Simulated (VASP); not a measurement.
# TiPd2 (Immm) in VASP: single point with LDA

Aim: the single point of TiPd2 with LDA.

All numbers are computed with VASP 6.6.1; they aren't measurements. Logs are shortened: lines on timing, memory, paths and dates and some standing lists are left out, and cuts for length are marked.

## 1. The cell of the first run

Symmetry: Immm, No. 71, orthorhombic system. Conventional cell: a = 3.092 Å, b = 3.415 Å, c = 8.651 Å, α = 90.00°, β = 90.00°, γ = 90.00°. Within 3.5 Å of Pd (site symmetry mm2) lie 5 Ti at 2.68 to 2.96 Å and 9 Pd at 2.73 to 3.41 Å. Within 3.5 Å of Ti (site symmetry mmm) lie 10 Pd at 2.68 to 2.96 Å and 4 Ti at 3.09 to 3.41 Å.

## 2. Single point, LDA

Input file INCAR:

```
SYSTEM = TiPd2
PREC = Accurate
ENCUT = 520
EDIFF = 1E-6
ISMEAR = -1
SIGMA = 0.05
LREAL = .FALSE.
LASPH = .TRUE.
NELM = 60
ALGO = Fast
ISIF = 2
LWAVE = .FALSE.
LCHARG = .TRUE.
GGA = CA
LELF = .TRUE.
LVHAR = .TRUE.
NBANDS = 23
```

Input file KPOINTS:

```
Automatic mesh
0
G
  11 11 11
  0 0 0
```

Input file POSCAR:

```
TiPd2
1.0
   -1.5462316300      1.7074557600      4.3255608200
    1.5462316300     -1.7074557600      4.3255608200
    1.5462316300      1.7074557600     -4.3255608200
Pd Ti
2 1
Direct
    0.3423438700      0.3423438700      0.0000000000
    0.6576561300      0.6576561300      0.0000000000
    0.0000000000      0.0000000000      0.0000000000
```

Potentials or basis: VASP PAW LDA potentials, release 64 (Pd, Ti_sv).

Run with:

```bash
$ cat potpaw_LDA.64/Pd/POTCAR potpaw_LDA.64/Ti_sv/POTCAR > POTCAR
$ mpirun -np 1 vasp_std > vasp.out
```

OUTCAR:

```text
SYSTEM = TiPd2
   PREC = Accurate
   ENCUT = 520
   EDIFF = 1E-6
   ISMEAR = -1
   LREAL = .FALSE.
   LASPH = .TRUE.
   NELM = 60
   ISIF = 2
   GGA = CA

 ion  position               nearest neighbor table
   1  0.342  0.342  0.000-   3 2.68   3 2.68   3 2.68   3 2.68   2 2.73   2 2.80   2 2.80   2 2.80
                             2 2.80   3 2.96
   2  0.658  0.658  0.000-   3 2.68   3 2.68   3 2.68   3 2.68   1 2.73   1 2.80   1 2.80   1 2.80
                             1 2.80   3 2.96
   3  0.000  0.000  0.000-   2 2.68   2 2.68   2 2.68   1 2.68   2 2.68   1 2.68   1 2.68   1 2.68
                             1 2.96   2 2.96

  LATTYP: Found a body centered orthorhombic cell.
 ALAT       =     3.0924632600
 B/A-ratio  =     1.1042690674
 C/A-ratio  =     2.7974856652

  Lattice vectors:

 A1 = (  -1.5462316300,   1.7074557600,   4.3255608200)
 A2 = (   1.5462316300,  -1.7074557600,   4.3255608200)
 A3 = (   1.5462316300,   1.7074557600,  -4.3255608200)

Analysis of symmetry for initial positions (statically):
=====================================================================
 Subroutine PRICEL returns:
 Original cell was already a primitive cell.

 Routine SETGRP: Setting up the symmetry group for a
 body centered orthorhombic supercell.

 Subroutine GETGRP returns: Found  8 space group operations
 (whereof  8 operations were pure point group operations)
 out of a pool of  8 trial point group operations.

The static configuration has the point symmetry D_2h.

Analysis of symmetry for dynamics (positions and initial velocities):
=====================================================================
 Subroutine PRICEL returns:
 Original cell was already a primitive cell.

 Routine SETGRP: Setting up the symmetry group for a
 body centered orthorhombic supercell.

 Subroutine GETGRP returns: Found  8 space group operations
 (whereof  8 operations were pure point group operations)
 out of a pool of  8 trial point group operations.

The dynamic configuration has the point symmetry D_2h.

 Subroutine INISYM returns: Found  8 space group operations
 (whereof  8 operations are pure point group operations),
 and found     1 'primitive' translations

----------------------------------------------------------------------------------------

                                     Primitive cell

  volume of cell :      45.6800

  direct lattice vectors                    reciprocal lattice vectors
    -1.546231630  1.707455760  4.325560820     0.000000000  0.292833356  0.115591948
     1.546231630 -1.707455760  4.325560820     0.323366817  0.000000000  0.115591948
     1.546231630  1.707455760 -4.325560820     0.323366817  0.292833356  0.000000000

  length of vectors
     4.900685037  4.900685037  4.900685037     0.314821970  0.343405877  0.436253908

  position of ions in fractional coordinates (direct lattice)
     0.342343870  0.342343870  0.000000000
     0.657656130  0.657656130  0.000000000
     0.000000000  0.000000000  0.000000000

  ion indices of the primitive-cell ions
   primitive index   ion index
                 1           1
                 2           2
                 3           3

----------------------------------------------------------------------------------------

 KPOINTS: Automatic mesh

Automatic generation of k-mesh.
 Grid dimensions read from file:
 generate k-points for:   11   11   11

 Generating k-lattice:

  Cartesian coordinates                     Fractional coordinates (reciprocal lattice)
     0.000000000  0.026621214  0.010508359     0.090909091 -0.000000000  0.000000000
     0.029396983  0.000000000  0.010508359     0.000000000  0.090909091  0.000000000
     0.029396983  0.026621214  0.000000000     0.000000000 -0.000000000  0.090909091

  Length of vectors
     0.028620179  0.031218716  0.039659446

  Shift w.r.t. Gamma in fractional coordinates (k-lattice)
     0.000000000  0.000000000  0.000000000

 Subroutine IBZKPT returns following result:
 ===========================================

 Found    216 irreducible k-points:

 Following reciprocal coordinates:
            Coordinates               Weight
  0.000000  0.000000  0.000000      1.000000
  0.090909  0.000000 -0.000000      4.000000
  0.181818  0.000000  0.000000      4.000000
  0.272727  0.000000 -0.000000      4.000000
  0.363636  0.000000 -0.000000      4.000000
  0.454545  0.000000 -0.000000      4.000000
[... 16 lines left out ...]
  0.454545  0.181818 -0.000000      8.000000
 -0.454545  0.181818  0.000000      8.000000
 [... further k-points ...]
   k-points           NKPTS =    216   k-points in BZ     NKDIM =    216   number of bands    NBANDS=     23
   number of dos      NEDOS =    301   number of ions     NIONS =      3
   total plane-waves  NPLWV =  46656
   dimension x,y,z NGX =    36 NGY =   36 NGZ =   36
   dimension x,y,z NGXF=    72 NGYF=   72 NGZF=   72
   ions per type =               2   1
   NGX,Y,Z   is equivalent  to a cutoff of  12.21, 12.21, 12.21 a.u.
   NGXF,Y,Z  is equivalent  to a cutoff of  24.42, 24.42, 24.42 a.u.
 SYSTEM =  TiPd2
   PREC   = accura    normal or accurate (medium, high low for compatibility)
   ISTART =      0    job   : 0-new  1-cont  2-samecut
   ICHARG =      2    charge: 1-file 2-atom 10-const
   ISPIN  =      1    spin polarized calculation?
   LNONCOLLINEAR =      F non collinear calculations
   LSORBIT =      F    spin-orbit coupling
   LASPH  =      T    aspherical Exc in radial PAW
   ENCUT  =  520.0 eV  38.22 Ry    6.18 a.u.   9.11  9.11  9.11*2*pi/ulx,y,z
   NELM   =     60;   NELMIN=  2; NELMDL= -5     # of ELM steps
   EDIFF  = 0.1E-05   stopping-criterion for ELM
   LREAL  =      F    real-space projection
   EDIFFG = 0.1E-04   stopping-criterion for IOM
   NSW    =      0    number of steps for IOM
   IBRION =     -1    ionic relax: 0-MD 1-quasi-New 2-CG
   NFREE  =      0    steps in history (QN), initial steepest desc. (CG)
   ISIF   =      2    stress and relaxation
   ISYM   =      2    0-nonsym 1-usesym 2-fastsym
   POTIM  = 0.5000    time-step for ionic-motion
   TEBEG  =    0.0;   TEEND  =   0.0 temperature during run
   PSTRESS=    0.0 pullay stress
   NELECT =      32.0000    total number of electrons
   NUPDOWN=      -1.0000    fix difference up-down
   EMIN   =  10.00;   EMAX   =-10.00  energy-range for DOS
   EFERMI =   0.00;   METHOD = LEGACY
   ISMEAR =    -1;   SIGMA  =   0.05  broadening in eV -4-tet -1-fermi 0-gaus
   EFERMI_NEDOS =   21; number of points for ismear=-14 and -15
   IALGO  =     68    algorithm
   IMIX   =      4    mixing-type and parameters
     AMIX     =   0.40;   BMIX     =  1.00
     AMIX_MAG =   1.60;   BMIX_MAG =  1.00
  volume/ion in A,a.u.               =      15.23       102.75
  Fermi-wavevector in a.u.,A,eV,Ry     =   1.453950  2.747566 28.762300  2.113969
  Thomas-Fermi vector in A             =   2.571157
   LORBIT       =      0    0 simple, 1 ext, 2 COOP (PROOUT), +10 PAW based schemes
   GGA     = CA    functional components
   LHFCALC =     F    Hartree Fock is set to
   AEXX    =    0.0000 exact exchange contribution
   IVDW    =     0    specifies the selected vdW correction
   LEPSILON=     F    determine dielectric tensor
   LRPA    =     F    only Hartree local field effects (RPA)
 non-spin polarized calculation
 RMM-DIIS sequential band-by-band and
  energy-cutoff  :      520.00
  volume of cell :       45.68
 maximum number of plane-waves:      1262
   NGX = 19   NGY = 19   NGZ = 19

 number of electron      32.0000002 magnetization

 Free energy of the ion-electron system (eV)
  ---------------------------------------------------
  ext. energy  EPLUGINS =         0.00000000
  ---------------------------------------------------
  free energy    TOTEN  =       -23.45316469 eV

  energy without entropy =      -23.43982792  energy(sigma->0) =      -23.44649630

 E-fermi :   9.6505     XC(G=0): -13.0266

 val. band max:        9.6390133985   @ k =  -0.4545   0.1818   0.0000
 cond. band min:       9.6562210905   @ k =  -0.3636   0.3636   0.0909
 fundamental gap:      0.0172076920
 Fermi energy:         9.6504719968

 k-point     1 :       0.0000    0.0000    0.0000
  band No.  band energies     occupation
      1     -46.9866      2.00000
      2     -23.5837      2.00000
      3     -23.5700      2.00000
      4     -23.5116      2.00000
      5       2.4535      2.00000
      6       5.2206      2.00000
[... 15 lines left out ...]
     22      15.1266      0.00000
     23      20.6520      0.00000

 k-point     2 :       0.0909    0.0000   -0.0000
  band No.  band energies     occupation
      1     -46.9861      2.00000
      2     -23.5830      2.00000
      3     -23.5762      2.00000
      4     -23.5113      2.00000
      5       2.6033      2.00000
      6       5.1949      2.00000
[... 15 lines left out ...]
     22      15.6144      0.00000
     23      19.1251      0.00000

 k-point     3 :       0.1818    0.0000    0.0000
  band No.  band energies     occupation
      1     -46.9847      2.00000
      2     -23.5929      2.00000
      3     -23.5810      2.00000
      4     -23.5107      2.00000
      5       3.0348      2.00000
      6       5.1395      2.00000
[... 15 lines left out ...]
     22      15.9944      0.00000
     23      17.6599      0.00000

 k-point     4 :       0.2727    0.0000   -0.0000
  band No.  band energies     occupation
      1     -46.9830      2.00000
      2     -23.6145      2.00000
      3     -23.5784      2.00000
      4     -23.5098      2.00000
      5       3.6814      2.00000
      6       5.0085      2.00000
[... 15 lines left out ...]
     22      14.5004      0.00000
     23      18.2739      0.00000

 k-point     5 :       0.3636    0.0000   -0.0000
  band No.  band energies     occupation
      1     -46.9814      2.00000
      2     -23.6342      2.00000
      3     -23.5759      2.00000
      4     -23.5090      2.00000
      5       4.3776      2.00000
      6       4.7057      2.00000
[... 434 lines left out ...]
 k-point    22 :       0.3636    0.1818    0.0000
  band No.  band energies     occupation
      1     -46.9757      2.00000
      2     -23.6276      2.00000
      3     -23.5715      2.00000
      4     -23.5679      2.00000
      5       4.8762      2.00000
      6       5.0187      2.00000
[... 15 lines left out ...]
     22      13.4632      0.00000
     23      18.4149      0.00000

 k-point    23 :       0.4545    0.1818   -0.0000
  band No.  band energies     occupation
      1     -46.9749      2.00000
      2     -23.6390      2.00000
      3     -23.5702      2.00000
      4     -23.5672      2.00000
      5       4.8750      2.00000
      6       5.1921      2.00000
[... 15 lines left out ...]
     22      13.4572      0.00000
     23      17.9964      0.00000

 k-point    24 :      -0.4545    0.1818    0.0000
  band No.  band energies     occupation
      1     -46.9749      2.00000
      2     -23.6390      2.00000
      3     -23.5700      2.00000
      4     -23.5672      2.00000
      5       4.9228      2.00000
      6       4.9747      2.00000
[... 15 lines left out ...]
     22      13.8571      0.00000
     23      17.7222      0.00000

 [... further k-points ...]
[... 5 lines left out ...]
  --------------------------------------------------------------------------------------
  -------------------------------------------------------------------------------------
  Total       -2.6475340     -2.3714427     -2.6879462     -0.0000000      0.0000000      0.0000000
  in kB      -92.8593646    -83.1757617    -94.2767784     -0.0000000      0.0000000      0.0000000
  external PRESSURE =     -90.1039682 kB  Pullay stress =       0.0000000 kB

 VOLUME and BASIS-vectors are now :
 -----------------------------------------------------------------------------
  energy-cutoff  :      520.00
  volume of cell :       45.68
      direct lattice vectors                 reciprocal lattice vectors
    -1.546231630  1.707455760  4.325560820     0.000000000  0.292833356  0.115591948
     1.546231630 -1.707455760  4.325560820     0.323366817  0.000000000  0.115591948
     1.546231630  1.707455760 -4.325560820     0.323366817  0.292833356  0.000000000

 POSITION                                       TOTAL-FORCE (eV/Angst)
 -----------------------------------------------------------------------------------
      0.00000      0.00000      2.96166        -0.000000     -0.000000      0.051568
      0.00000      0.00000      5.68946         0.000000      0.000000     -0.051568
      0.00000      0.00000      0.00000        -0.000000     -0.000000      0.000000
 -----------------------------------------------------------------------------------
    total drift:                               -0.000000     -0.000000      0.000000

  FREE ENERGIE OF THE ION-ELECTRON SYSTEM (eV)
  ---------------------------------------------------
  free  energy   TOTEN  =       -23.4531646894 eV

  energy  without entropy=      -23.4398279178  energy(sigma->0) =      -23.44649630
```

Wall time 22 min (1 thread of Intel Xeon 8259CL, shared host); peak memory 0.35 GiB.

Results:

| Quantity | Value |
| --- | --- |
| Free energy | -23.4532 eV |
| Pressure | -9.0 GPa |
| Largest force | 0.052 eV/Å |
| Band gap on the k mesh | zero (bands 16 and 17 overlap by 1.21 eV) |

Forces in eV/Å, atoms in the order of the input:
```
Pd   0.000  0.000  0.052
Pd   0.000  0.000 -0.052
Ti   0.000  0.000  0.000
```

Stress tensor (GPa, compression positive):
```
-9.29  0.00  0.00
 0.00 -8.32  0.00
 0.00  0.00 -9.43
```

Caveat: the cell stands under tension.
